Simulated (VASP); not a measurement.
# NbTe2 (P-3m1) in VASP: single point with PBEsol+U

Aim: the single point of NbTe2 with PBEsol+U.

Program: VASP 6.6.1. These are calculated values, not measurements. Logs are shortened: lines on timing, memory, paths and dates and some standing lists are left out, and cuts for length are marked.

## (1) The cell of the first run

Symmetry: P-3m1, No. 164, trigonal system. Conventional cell: a = 3.720 Å, b = 3.720 Å, c = 7.148 Å, α = 90.00°, β = 90.00°, γ = 120.00°. Nb (site symmetry -3m) has 6 Te at 2.81 Å within 3.7 Å. Within 3.7 Å of Te (site symmetry 3m) lie 3 Nb at 2.81 Å.

## (2) Single point, PBEsol+U, collinear spin, ferromagnetic start

The input, INCAR:

```
SYSTEM = NbTe2
  PREC = Accurate
  ENCUT = 520
  EDIFF = 1E-7
  ISMEAR = -1
  SIGMA = 0.05
  LREAL = .FALSE.
  LASPH = .TRUE.
  NELM = 150
  ALGO = Normal
  ISIF = 2
  LWAVE = .FALSE.
  LCHARG = .FALSE.
  ISPIN = 2
  MAGMOM = 0.225 0 0
  LORBIT = 11
  NUPDOWN = 0.225
  LMAXMIX = 4
  LDAU = .TRUE.
  LDAUTYPE = 2
  LDAUL = 2 -1
  LDAUU = 0.75 0
  LDAUJ = 0 0
  LDAUPRINT = 1
  GGA = PS
  NBANDS = 24
```

The input, KPOINTS:

```
Automatic mesh
0
G
  12 12 6
  0 0 0
```

The input, POSCAR:

```
NbTe2
1.0
    3.7204640793      0.0000000000      0.0000000000
   -1.8602320397      3.2220164065      0.0000000000
    0.0000000000      0.0000000000      7.1482664684
Nb Te
1 2
Direct
    0.0000000000      0.0000000000      0.0000000000
    0.6666666700      0.3333333300      0.7456322300
    0.3333333300      0.6666666700      0.2543677700
```

Potentials or basis: VASP PAW PBE potentials, release 64 (Nb_sv, Te).

The run is started by

```sh
$ cat potpaw_PBE.64/Nb_sv/POTCAR potpaw_PBE.64/Te/POTCAR > POTCAR
$ mpirun -np 1 vasp_std > vasp.out
```

OUTCAR:

```text
SYSTEM = NbTe2
   PREC = Accurate
   ENCUT = 520
   EDIFF = 1E-7
   ISMEAR = -1
   LREAL = .FALSE.
   LASPH = .TRUE.
   NELM = 150
   ISIF = 2
   ISPIN = 2
   LORBIT = 11
   NUPDOWN = 0.225
   GGA = PS

 ion  position               nearest neighbor table
   1  0.000  0.000  0.000-   2 2.81   3 2.81   3 2.81   2 2.81   2 2.81   3 2.81
   2  0.667  0.333  0.746-   1 2.81   1 2.81   1 2.81
   3  0.333  0.667  0.254-   1 2.81   1 2.81   1 2.81

  LATTYP: Found a hexagonal cell.
 ALAT       =     3.7204640793
 C/A-ratio  =     1.9213373160

  Lattice vectors:

 A1 = (   3.7204640793,   0.0000000000,   0.0000000000)
 A2 = (  -1.8602320397,   3.2220164065,   0.0000000000)
 A3 = (   0.0000000000,   0.0000000000,   7.1482664684)

Analysis of symmetry for initial positions (statically):
=====================================================================
 Subroutine PRICEL returns:
 Original cell was already a primitive cell.

 Routine SETGRP: Setting up the symmetry group for a
 hexagonal supercell.

 Subroutine GETGRP returns: Found 12 space group operations
 (whereof 12 operations were pure point group operations)
 out of a pool of 24 trial point group operations.

The static configuration has the point symmetry D_3d.

Analysis of symmetry for dynamics (positions and initial velocities):
=====================================================================
 Subroutine PRICEL returns:
 Original cell was already a primitive cell.

 Routine SETGRP: Setting up the symmetry group for a
 hexagonal supercell.

 Subroutine GETGRP returns: Found 12 space group operations
 (whereof 12 operations were pure point group operations)
 out of a pool of 24 trial point group operations.

The dynamic configuration has the point symmetry D_3d.

[... 178 lines left out ...]
  o =  0.1897  v =  0.0000  0.0000  0.0000  0.0000  0.0000  0.4065  0.2718 -0.0000  0.1280  0.8628      0.0000  0.0000  0.0000  0.0000  0.0000  0.0000  0.0000  0.0000  0.0000  0.0000
  o =  0.1897  v =  0.0000  0.0000  0.0000  0.0000  0.0000 -0.8628  0.1280 -0.0000 -0.2718  0.4065      0.0000  0.0000  0.0000  0.0000  0.0000  0.0000  0.0000  0.0000  0.0000  0.0000
  o =  0.2247  v =  0.4243  0.0527  0.0000  0.0248  0.9036  0.0000  0.0000  0.0000  0.0000  0.0000      0.0000  0.0000  0.0000  0.0000  0.0000  0.0000  0.0000  0.0000  0.0000  0.0000
  o =  0.2247  v = -0.9036  0.0248  0.0000 -0.0527  0.4243  0.0000  0.0000  0.0000  0.0000  0.0000      0.0000  0.0000  0.0000  0.0000  0.0000  0.0000  0.0000  0.0000  0.0000  0.0000
  o =  0.2324  v =  0.0000 -0.0000  1.0000  0.0000 -0.0000  0.0000  0.0000  0.0000  0.0000  0.0000      0.0000  0.0000  0.0000  0.0000  0.0000  0.0000  0.0000  0.0000  0.0000  0.0000
  o =  0.2733  v =  0.0000  0.0000  0.0000  0.0000  0.0000  0.1281 -0.8628 -0.0000 -0.4065  0.2718      0.0000  0.0000  0.0000  0.0000  0.0000  0.0000  0.0000  0.0000  0.0000  0.0000
  o =  0.2733  v =  0.0000  0.0000  0.0000  0.0000  0.0000 -0.2718 -0.4065 -0.0000  0.8628  0.1281      0.0000  0.0000  0.0000  0.0000  0.0000  0.0000  0.0000  0.0000  0.0000  0.0000
  o =  0.2909  v =  0.0248 -0.9031 -0.0000 -0.4255  0.0527  0.0000  0.0000  0.0000  0.0000  0.0000      0.0000  0.0000  0.0000  0.0000  0.0000  0.0000  0.0000  0.0000  0.0000  0.0000
  o =  0.2909  v = -0.0527 -0.4255 -0.0000  0.9031  0.0248  0.0000  0.0000  0.0000  0.0000  0.0000      0.0000  0.0000  0.0000  0.0000  0.0000  0.0000  0.0000  0.0000  0.0000  0.0000

 number of electron      24.9999999 magnetization       0.2250000

 Free energy of the ion-electron system (eV)
  ---------------------------------------------------
  ext. energy  EPLUGINS =         0.00000000
  ---------------------------------------------------
  free energy    TOTEN  =       -18.56340600 eV

  energy without entropy =      -18.54596214  energy(sigma->0) =      -18.55468407

 E-fermi :   6.9299     XC(G=0):  -9.9301

 val. band max:        6.9889695241   @ k =   0.4167   0.1667   0.3333
 cond. band min:       6.9359793040   @ k =   0.3333   0.0833   0.3333
 fundamental gap:     -0.0529902200
 Fermi energy:         6.9927557441

 spin component 1

 k-point     1 :       0.0000    0.0000    0.0000
  band No.  band energies     occupation
      1     -48.6034      1.00000
      2     -24.6723      1.00000
      3     -24.6723      1.00000
      4     -24.6404      1.00000
      5      -5.5755      1.00000
      6      -4.4316      1.00000
[... 1289 lines left out ...]
     23      16.2395      0.00000
     24      16.5771      0.00000

 [... further k-points ...]

------------------------ aborting loop because EDIFF is reached ----------------------------------------

  FORCE on cell =-STRESS in cart. coord.  units (eV):
  Direction    XX          YY          ZZ          XY          YZ          ZX
  --------------------------------------------------------------------------------------
  -------------------------------------------------------------------------------------
  Total       -1.8611123     -1.8611123     -1.1269426      0.0000000      0.0000000      0.0000000
  in kB      -34.7982626    -34.7982626    -21.0710798      0.0000000      0.0000000      0.0000000
  external PRESSURE =     -30.2225350 kB  Pullay stress =       0.0000000 kB

 VOLUME and BASIS-vectors are now :
 -----------------------------------------------------------------------------
  energy-cutoff  :      520.00
  volume of cell :       85.69
      direct lattice vectors                 reciprocal lattice vectors
     3.720464079  0.000000000  0.000000000     0.268783673  0.155182326  0.000000000
    -1.860232040  3.222016406  0.000000000     0.000000000  0.310364652  0.000000000
     0.000000000  0.000000000  7.148266468     0.000000000  0.000000000  0.139894057

 POSITION                                       TOTAL-FORCE (eV/Angst)
 -----------------------------------------------------------------------------------
      0.00000      0.00000      0.00000         0.000000      0.000000      0.000000
      1.86023      1.07401      5.32998         0.000000     -0.000000      0.101075
     -0.00000      2.14801      1.81829        -0.000000      0.000000     -0.101075
 -----------------------------------------------------------------------------------
    total drift:                                0.000000      0.000000     -0.000000

  FREE ENERGIE OF THE ION-ELECTRON SYSTEM (eV)
  ---------------------------------------------------
  free  energy   TOTEN  =       -18.5634059952 eV

  energy  without entropy=      -18.5459621358  energy(sigma->0) =      -18.55468407

 total charge

# of ion       s       p       d       tot
------------------------------------------
    1        2.151   5.997   2.342  10.490
    2        1.384   1.972   0.049   3.405
    3        1.384   1.972   0.049   3.405
--------------------------------------------------
tot          4.919   9.942   2.440  17.301

 magnetization (x)

# of ion       s       p       d       tot
------------------------------------------
    1        0.002   0.002   0.151   0.155
    2        0.000  -0.001   0.001   0.001
    3        0.000  -0.001   0.001   0.001
--------------------------------------------------
tot          0.003   0.000   0.154   0.158
```

OSZICAR:

```text
N       E                     dE             d eps       ncg     rms          rms(c)
DAV:   1     0.170935563609E+03    0.17094E+03   -0.10932E+04  9648   0.905E+02
DAV:   2    -0.864017729822E+01   -0.17958E+03   -0.17278E+03 12736   0.273E+02
DAV:   3    -0.190973276644E+02   -0.10457E+02   -0.10280E+02 14968   0.548E+01
DAV:   4    -0.195484048121E+02   -0.45108E+00   -0.44900E+00 13688   0.115E+01
DAV:   5    -0.195618633146E+02   -0.13459E-01   -0.13455E-01 14096   0.191E+00    0.959E+00
DAV:   6    -0.188705670288E+02    0.69130E+00   -0.64814E+00 14232   0.127E+01    0.640E+00
DAV:   7    -0.186076837289E+02    0.26288E+00   -0.17289E+00 13112   0.623E+00    0.293E+00
DAV:   8    -0.185638843748E+02    0.43799E-01   -0.14454E-01 15496   0.260E+00    0.779E-01
DAV:   9    -0.185633511617E+02    0.53321E-03   -0.10637E-02 11896   0.599E-01    0.457E-01
DAV:  10    -0.185633866517E+02   -0.35490E-04   -0.67786E-04 15064   0.189E-01    0.276E-01
DAV:  11    -0.185634301780E+02   -0.43526E-04   -0.29839E-04 12376   0.124E-01    0.791E-02
DAV:  12    -0.185634034308E+02    0.26747E-04   -0.87784E-05 15200   0.573E-02    0.218E-02
DAV:  13    -0.185634049486E+02   -0.15178E-05   -0.63092E-06 13264   0.136E-02    0.121E-02
DAV:  14    -0.185634057857E+02   -0.83710E-06   -0.20175E-06 11776   0.619E-03    0.616E-03
DAV:  15    -0.185634059132E+02   -0.12749E-06   -0.42845E-07 12256   0.370E-03    0.352E-03
DAV:  16    -0.185634059952E+02   -0.81935E-07   -0.48618E-08  8736   0.150E-03
   1 F= -.18563406E+02 E0= -.18554684E+02  d E =-.174439E-01  mag=     0.2250
```

stdout:

```text
POSCAR found type information on POSCAR NbTe
 POSCAR found :  2 types and       3 ions
 scaLAPACK will be used
 -----------------------------------------------------------------------------
|                                                                             |
|                                                                             |
|     You enforced a specific xc type in the INCAR file but a different       |
|     I HOPE YOU KNOW WHAT YOU ARE DOING!                                     |
|                                                                             |
 -----------------------------------------------------------------------------

 LDA part: xc-table for (Slater+PW92), standard interpolation
 POSCAR, INCAR and KPOINTS ok, starting setup
 FFT: planning ... GRIDC
 FFT: planning ... GRID_SOFT
 FFT: planning ... GRID
 WAVECAR not read
 entering main loop
```

Run time: 3 min. Hardware: 1 thread of Intel Xeon 6975P-C (Granite Rapids), shared host; peak memory 0.45 GiB.

What came out:

```yaml
Free_energy: -18.5634 eV
Pressure: -3.0 GPa
Largest_force: 0.101 eV/Å
Net_moment: 0.23 μB per cell
Site_moments: Nb +0.15; Te +0.00 μB
Valence_electrons_inside_the_program's_atomic_spheres: Nb 10.49; Te 3.40
```

Forces on the atoms (eV/Å):
```
Nb   0.000  0.000  0.000
Te   0.000  0.000  0.101
Te   0.000  0.000 -0.101
```

Eigenvalues of the final occupation matrices:
```
    site  spin  trace               eigenvalues
site 1 d     1   1.26  0.22 0.22 0.23 0.29 0.29
site 1 d     2   1.11  0.18 0.19 0.19 0.27 0.27
```

Caveat: the PAW data sets were made with another functional, which shifts forces and pressure a little; spin-orbit coupling is left out, which moves the levels of the heavy elements; this functional lacks dispersion, which binds the layers, so the pressure and a relaxed spacing across them are unreliable; the total moment is fixed, so each spin has its own Fermi level; the U is typed as a test and isn't derived for this compound.
